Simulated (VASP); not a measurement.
# MnCo3C (Pm-3m) in VASP: single point with LDA

Aim: the single point of MnCo3C with LDA.

Program: VASP 6.6.1. These are calculated values, not measurements. Logs are shortened: lines on timing, memory, paths and dates and some standing lists are left out, and cuts for length are marked.

**1. The cell of the first run**

The structure is cubic, space group Pm-3m (No. 221). The conventional cell has a = 3.754 Å, b = 3.754 Å, c = 3.754 Å, α = 90.00°, β = 90.00°, γ = 90.00°. Within 3.5 Å of Mn (site symmetry m-3m) lie 12 Co at 2.65 Å and 8 C at 3.25 Å. Within 2.5 Å of Co (site symmetry 4/mmm) lie 2 C at 1.88 Å. C (site symmetry m-3m) has 6 Co at 1.88 Å within 2.5 Å.

**2. Single point, LDA, collinear spin, ferromagnetic start**

File INCAR:

```
PREC     = Accurate       # precision mode
ENCUT    = 520            # plane-wave cutoff, eV
EDIFF    = 1E-6           # SCF threshold, eV
ISMEAR   = -1             # smearing method
SIGMA    = 0.05           # smearing width, eV
LREAL    = False          # projectors in reciprocal space
LASPH    = True           # aspherical terms in the spheres
NELM     = 150            # most SCF steps
ALGO     = Normal         # electronic algorithm
ISIF     = 2              # what is computed and relaxed
LWAVE    = False          # write WAVECAR
LCHARG   = True           # write CHGCAR
ISPIN    = 2              # spin polarisation
MAGMOM   = 3.5 2 2 2 0    # initial moments
LORBIT   = 11             # projections on sites
LMAXMIX  = 4              # l up to which the mixer works
LELF     = True           # ELF
LVHAR    = True         
NBANDS   = 34             # bands
```

File KPOINTS:

```
Automatic mesh
0
Gamma
  12 12 12
```

File POSCAR:

```
MnCo3C
1.0
    3.7543440000      0.0000000000      0.0000000000
    0.0000000000      3.7543440000      0.0000000000
    0.0000000000      0.0000000000      3.7543440000
Mn Co C
1 3 1
Direct
    0.5000000000      0.5000000000      0.5000000000
    0.5000000000      0.0000000000      0.0000000000
    0.0000000000      0.5000000000      0.0000000000
    0.0000000000      0.0000000000      0.5000000000
    0.0000000000      0.0000000000      0.0000000000
```

Potentials or basis: VASP PAW LDA potentials, release 64 (Mn_pv, Co, C).

The run is started by

```bash
$ cat potpaw_LDA.64/Mn_pv/POTCAR potpaw_LDA.64/Co/POTCAR potpaw_LDA.64/C/POTCAR > POTCAR
$ mpirun -np 1 vasp_std > vasp.out
```

OUTCAR:

```text
PREC = Accurate
   ENCUT = 520
   EDIFF = 1E-6
   ISMEAR = -1
   LREAL = False
   LASPH = True
   NELM = 150
   ISIF = 2
   ISPIN = 2
   LORBIT = 11

 ion  position               nearest neighbor table
   1  0.500  0.500  0.500-   2 2.65   3 2.65   4 2.65   2 2.65   3 2.65   2 2.65   4 2.65   2 2.65
                             3 2.65   4 2.65   3 2.65   4 2.65
   2  0.500  0.000  0.000-   5 1.88   5 1.88   4 2.65   1 2.65   1 2.65   4 2.65   1 2.65   3 2.65
                             1 2.65   3 2.65   4 2.65   3 2.65   4 2.65   3 2.65
   3  0.000  0.500  0.000-   5 1.88   5 1.88   4 2.65   1 2.65   1 2.65   4 2.65   2 2.65   4 2.65
                             2 2.65   4 2.65   1 2.65   2 2.65   1 2.65   2 2.65
   4  0.000  0.000  0.500-   5 1.88   5 1.88   3 2.65   1 2.65   2 2.65   3 2.65   2 2.65   1 2.65
                             3 2.65   3 2.65   1 2.65   2 2.65   2 2.65   1 2.65
   5  0.000  0.000  0.000-   2 1.88   3 1.88   4 1.88   4 1.88   3 1.88   2 1.88

  LATTYP: Found a simple cubic cell.
 ALAT       =     3.7543440000

  Lattice vectors:

 A1 = (   3.7543440000,   0.0000000000,   0.0000000000)
 A2 = (   0.0000000000,   3.7543440000,   0.0000000000)
 A3 = (   0.0000000000,   0.0000000000,   3.7543440000)

Analysis of symmetry for initial positions (statically):
=====================================================================
 Subroutine PRICEL returns:
 Original cell was already a primitive cell.

 Routine SETGRP: Setting up the symmetry group for a
 simple cubic supercell.

 Subroutine GETGRP returns: Found 48 space group operations
 (whereof 48 operations were pure point group operations)
 out of a pool of 48 trial point group operations.

The static configuration has the point symmetry O_h .

Analysis of symmetry for dynamics (positions and initial velocities):
=====================================================================
 Subroutine PRICEL returns:
 Original cell was already a primitive cell.

 Routine SETGRP: Setting up the symmetry group for a
 simple cubic supercell.

 Subroutine GETGRP returns: Found 48 space group operations
 (whereof 48 operations were pure point group operations)
 out of a pool of 48 trial point group operations.

The dynamic configuration has the point symmetry O_h .

Analysis of structural, dynamic, and magnetic symmetry:
=====================================================================
 Subroutine PRICEL returns:
 Original cell was already a primitive cell.

 Routine SETGRP: Setting up the symmetry group for a
 simple cubic supercell.

 Subroutine GETGRP returns: Found 48 space group operations
 (whereof 48 operations were pure point group operations)
 out of a pool of 48 trial point group operations.

The overall configuration has the point symmetry O_h .

 Subroutine INISYM returns: Found 48 space group operations
 (whereof 48 operations are pure point group operations),
 and found     1 'primitive' translations

----------------------------------------------------------------------------------------

                                     Primitive cell

  volume of cell :      52.9178

  direct lattice vectors                    reciprocal lattice vectors
     3.754344000  0.000000000  0.000000000     0.266358117  0.000000000  0.000000000
     0.000000000  3.754344000  0.000000000     0.000000000  0.266358117  0.000000000
     0.000000000  0.000000000  3.754344000     0.000000000  0.000000000  0.266358117

  length of vectors
     3.754344000  3.754344000  3.754344000     0.266358117  0.266358117  0.266358117

  position of ions in fractional coordinates (direct lattice)
     0.500000000  0.500000000  0.500000000
     0.500000000  0.000000000  0.000000000
     0.000000000  0.500000000  0.000000000
     0.000000000  0.000000000  0.500000000
     0.000000000  0.000000000  0.000000000

  ion indices of the primitive-cell ions
   primitive index   ion index
                 1           1
                 2           2
                 3           3
                 4           4
                 5           5

----------------------------------------------------------------------------------------

 KPOINTS: Automatic mesh

[... 27 lines left out ...]
  0.250000  0.000000  0.000000      6.000000
  0.333333  0.000000  0.000000      6.000000
  0.416667  0.000000  0.000000      6.000000
[... 16 lines left out ...]
  0.333333  0.333333  0.000000     12.000000
  0.416667  0.333333  0.000000     24.000000
 [... further k-points ...]
   k-points           NKPTS =     84   k-points in BZ     NKDIM =     84   number of bands    NBANDS=     34
   number of dos      NEDOS =    301   number of ions     NIONS =      5
   total plane-waves  NPLWV =  21952
   dimension x,y,z NGX =    28 NGY =   28 NGZ =   28
   dimension x,y,z NGXF=    56 NGYF=   56 NGZF=   56
   ions per type =               1   3   1
   NGX,Y,Z   is equivalent  to a cutoff of  12.40, 12.40, 12.40 a.u.
   NGXF,Y,Z  is equivalent  to a cutoff of  24.80, 24.80, 24.80 a.u.
 SYSTEM =  unknown system
   PREC   = accura    normal or accurate (medium, high low for compatibility)
   ISTART =      0    job   : 0-new  1-cont  2-samecut
   ICHARG =      2    charge: 1-file 2-atom 10-const
   ISPIN  =      2    spin polarized calculation?
   LNONCOLLINEAR =      F non collinear calculations
   LSORBIT =      F    spin-orbit coupling
   LASPH  =      T    aspherical Exc in radial PAW
   ENCUT  =  520.0 eV  38.22 Ry    6.18 a.u.   6.98  6.98  6.98*2*pi/ulx,y,z
   NELM   =    150;   NELMIN=  2; NELMDL= -5     # of ELM steps
   EDIFF  = 0.1E-05   stopping-criterion for ELM
   LREAL  =      F    real-space projection
   EDIFFG = 0.1E-04   stopping-criterion for IOM
   NSW    =      0    number of steps for IOM
   IBRION =     -1    ionic relax: 0-MD 1-quasi-New 2-CG
   NFREE  =      0    steps in history (QN), initial steepest desc. (CG)
   ISIF   =      2    stress and relaxation
   ISYM   =      2    0-nonsym 1-usesym 2-fastsym
   POTIM  = 0.5000    time-step for ionic-motion
   TEBEG  =    0.0;   TEEND  =   0.0 temperature during run
   PSTRESS=    0.0 pullay stress
   NELECT =      44.0000    total number of electrons
   NUPDOWN=      -1.0000    fix difference up-down
   EMIN   =  10.00;   EMAX   =-10.00  energy-range for DOS
   EFERMI =   0.00;   METHOD = LEGACY
   ISMEAR =    -1;   SIGMA  =   0.05  broadening in eV -4-tet -1-fermi 0-gaus
   EFERMI_NEDOS =   21; number of points for ismear=-14 and -15
   IALGO  =     38    algorithm
   IMIX   =      4    mixing-type and parameters
     AMIX     =   0.40;   BMIX     =  1.00
     AMIX_MAG =   1.60;   BMIX_MAG =  1.00
  volume/ion in A,a.u.               =      10.58        71.42
  Fermi-wavevector in a.u.,A,eV,Ry     =   1.539424  2.909090 32.243455  2.369827
  Thomas-Fermi vector in A             =   2.645654
   LORBIT       =     11    0 simple, 1 ext, 2 COOP (PROOUT), +10 PAW based schemes
   GGA     = CA    functional components
   LHFCALC =     F    Hartree Fock is set to
   AEXX    =    0.0000 exact exchange contribution
   IVDW    =     0    specifies the selected vdW correction
   LEPSILON=     F    determine dielectric tensor
   LRPA    =     F    only Hartree local field effects (RPA)
 spin polarized calculation
  energy-cutoff  :      520.00
  volume of cell :       52.92
 maximum number of plane-waves:      1452
 NGX is ok and might be reduce to    28
   NGX = 13   NGY = 13   NGZ = 13

 number of electron      44.0000021 magnetization       5.6896693

 Free energy of the ion-electron system (eV)
  ---------------------------------------------------
  ext. energy  EPLUGINS =         0.00000000
  ---------------------------------------------------
  free energy    TOTEN  =       -43.92059059 eV

  energy without entropy =      -43.88384722  energy(sigma->0) =      -43.90221890

 E-fermi :   9.0686     XC(G=0): -13.3277

 val. band max:        9.0623747174   @ k =   0.2500   0.2500   0.0000
 cond. band min:       9.0731505284   @ k =   0.0833   0.0000   0.0000
 fundamental gap:      0.0107758110
 Fermi energy:         9.0686347649

 spin component 1

 k-point     1 :       0.0000    0.0000    0.0000
  band No.  band energies     occupation
      1     -39.8477      1.00000
      2     -39.8477      1.00000
      3     -39.8477      1.00000
      4      -4.5486      1.00000
      5       2.6997      1.00000
      6       4.8150      1.00000
[... 877 lines left out ...]
     33      19.0962      0.00000
     34      20.6283      0.00000

 [... further k-points ...]

 spin component 2

 k-point     1 :       0.0000    0.0000    0.0000
  band No.  band energies     occupation
      1     -36.3156      1.00000
      2     -36.3156      1.00000
      3     -36.3156      1.00000
      4      -4.4850      1.00000
      5       3.1198      1.00000
      6       5.8220      1.00000
[... 877 lines left out ...]
     33      19.8132      0.00000
     34      21.3193      0.00000

 [... further k-points ...]

------------------------ aborting loop because EDIFF is reached ----------------------------------------

  FORCE on cell =-STRESS in cart. coord.  units (eV):
  Direction    XX          YY          ZZ          XY          YZ          ZX
  --------------------------------------------------------------------------------------
  -------------------------------------------------------------------------------------
  Total       -5.8622867     -5.8622867     -5.8622867     -0.0000000      0.0000000      0.0000000
  in kB     -177.4906376   -177.4906376   -177.4906376     -0.0000000      0.0000000      0.0000000
  external PRESSURE =    -177.4906376 kB  Pullay stress =       0.0000000 kB

 VOLUME and BASIS-vectors are now :
 -----------------------------------------------------------------------------
  energy-cutoff  :      520.00
  volume of cell :       52.92
      direct lattice vectors                 reciprocal lattice vectors
     3.754344000  0.000000000  0.000000000     0.266358117  0.000000000  0.000000000
     0.000000000  3.754344000  0.000000000     0.000000000  0.266358117  0.000000000
     0.000000000  0.000000000  3.754344000     0.000000000  0.000000000  0.266358117

 POSITION                                       TOTAL-FORCE (eV/Angst)
 -----------------------------------------------------------------------------------
      1.87717      1.87717      1.87717         0.000000      0.000000      0.000000
      1.87717      0.00000      0.00000         0.000000      0.000000      0.000000
      0.00000      1.87717      0.00000         0.000000      0.000000      0.000000
      0.00000      0.00000      1.87717         0.000000      0.000000      0.000000
      0.00000      0.00000      0.00000         0.000000      0.000000      0.000000
 -----------------------------------------------------------------------------------
    total drift:                                0.000000      0.000000      0.000000

  FREE ENERGIE OF THE ION-ELECTRON SYSTEM (eV)
  ---------------------------------------------------
  free  energy   TOTEN  =       -43.9205905853 eV

  energy  without entropy=      -43.8838472231  energy(sigma->0) =      -43.90221890

 total charge

# of ion       s       p       d       tot
------------------------------------------
    1        0.315   6.239   4.979  11.533
    2        0.450   0.598   7.433   8.481
    3        0.450   0.598   7.433   8.481
    4        0.450   0.598   7.433   8.481
    5        0.889   1.554   0.000   2.442
--------------------------------------------------
tot          2.554   9.588  27.278  39.420

 magnetization (x)

# of ion       s       p       d       tot
------------------------------------------
    1        0.017   0.015   3.559   3.590
    2       -0.007  -0.008   0.681   0.666
    3       -0.007  -0.008   0.681   0.666
    4       -0.007  -0.008   0.681   0.666
    5        0.005  -0.023   0.000  -0.018
--------------------------------------------------
tot          0.002  -0.032   5.602   5.571
```

Run time: 7.1 min. Hardware: 1 thread of AMD EPYC 7R43 (Zen 3), shared host; peak memory 0.29 GiB.

Results:

```yaml
Free_energy: -43.9206 eV
Pressure: -17.7 GPa
Net_moment: 5.69 μB per cell
Site_moments: Mn +3.59; Co +0.67; C -0.02 μB
Valence_electrons_inside_the_program's_atomic_spheres: Mn 11.53; Co 8.48; C 2.44
```

Levels at points of the mesh, in eV from the Fermi level:
Spin up:
```csv
k point,band 21,band 22,band 23,band 24,band 25,band 26,band 27,band 28,band 29,band 30
"(0.00, 0.00, 0.00)",-0.50,-0.50,-0.50,-0.32,0.06,0.06,0.06,4.19,5.95,5.95
"(0.50, 0.00, 0.00)",-1.20,-0.93,-0.63,-0.50,0.07,0.55,0.55,4.30,4.82,6.64
"(0.50, 0.50, 0.00)",-1.22,-1.22,-0.76,-0.06,0.27,0.27,1.20,1.66,6.36,6.36
"(0.50, 0.50, 0.50)",-0.53,-0.53,-0.50,-0.50,-0.50,-0.12,-0.12,2.58,2.58,2.58
```
Spin down:
```
           k point  band 15  band 16  band 17  band 18  band 19  band 20  band 21  band 22  band 23  band 24
(0.00, 0.00, 0.00)    -1.07    -1.07    -0.93    -0.93     0.24     0.24     0.24     0.56     1.76     1.76
(0.50, 0.00, 0.00)    -0.98    -0.98    -0.62    -0.62    -0.12     0.25     0.71     0.71     1.42     1.42
(0.50, 0.50, 0.00)    -1.38    -1.38    -0.78    -0.67    -0.55    -0.24     0.98     0.98     1.20     1.20
(0.50, 0.50, 0.50)    -0.65    -0.65    -0.20    -0.20    -0.20     0.31     0.31     0.31     1.12     1.12
```

Caveat: the cell stands under tension.
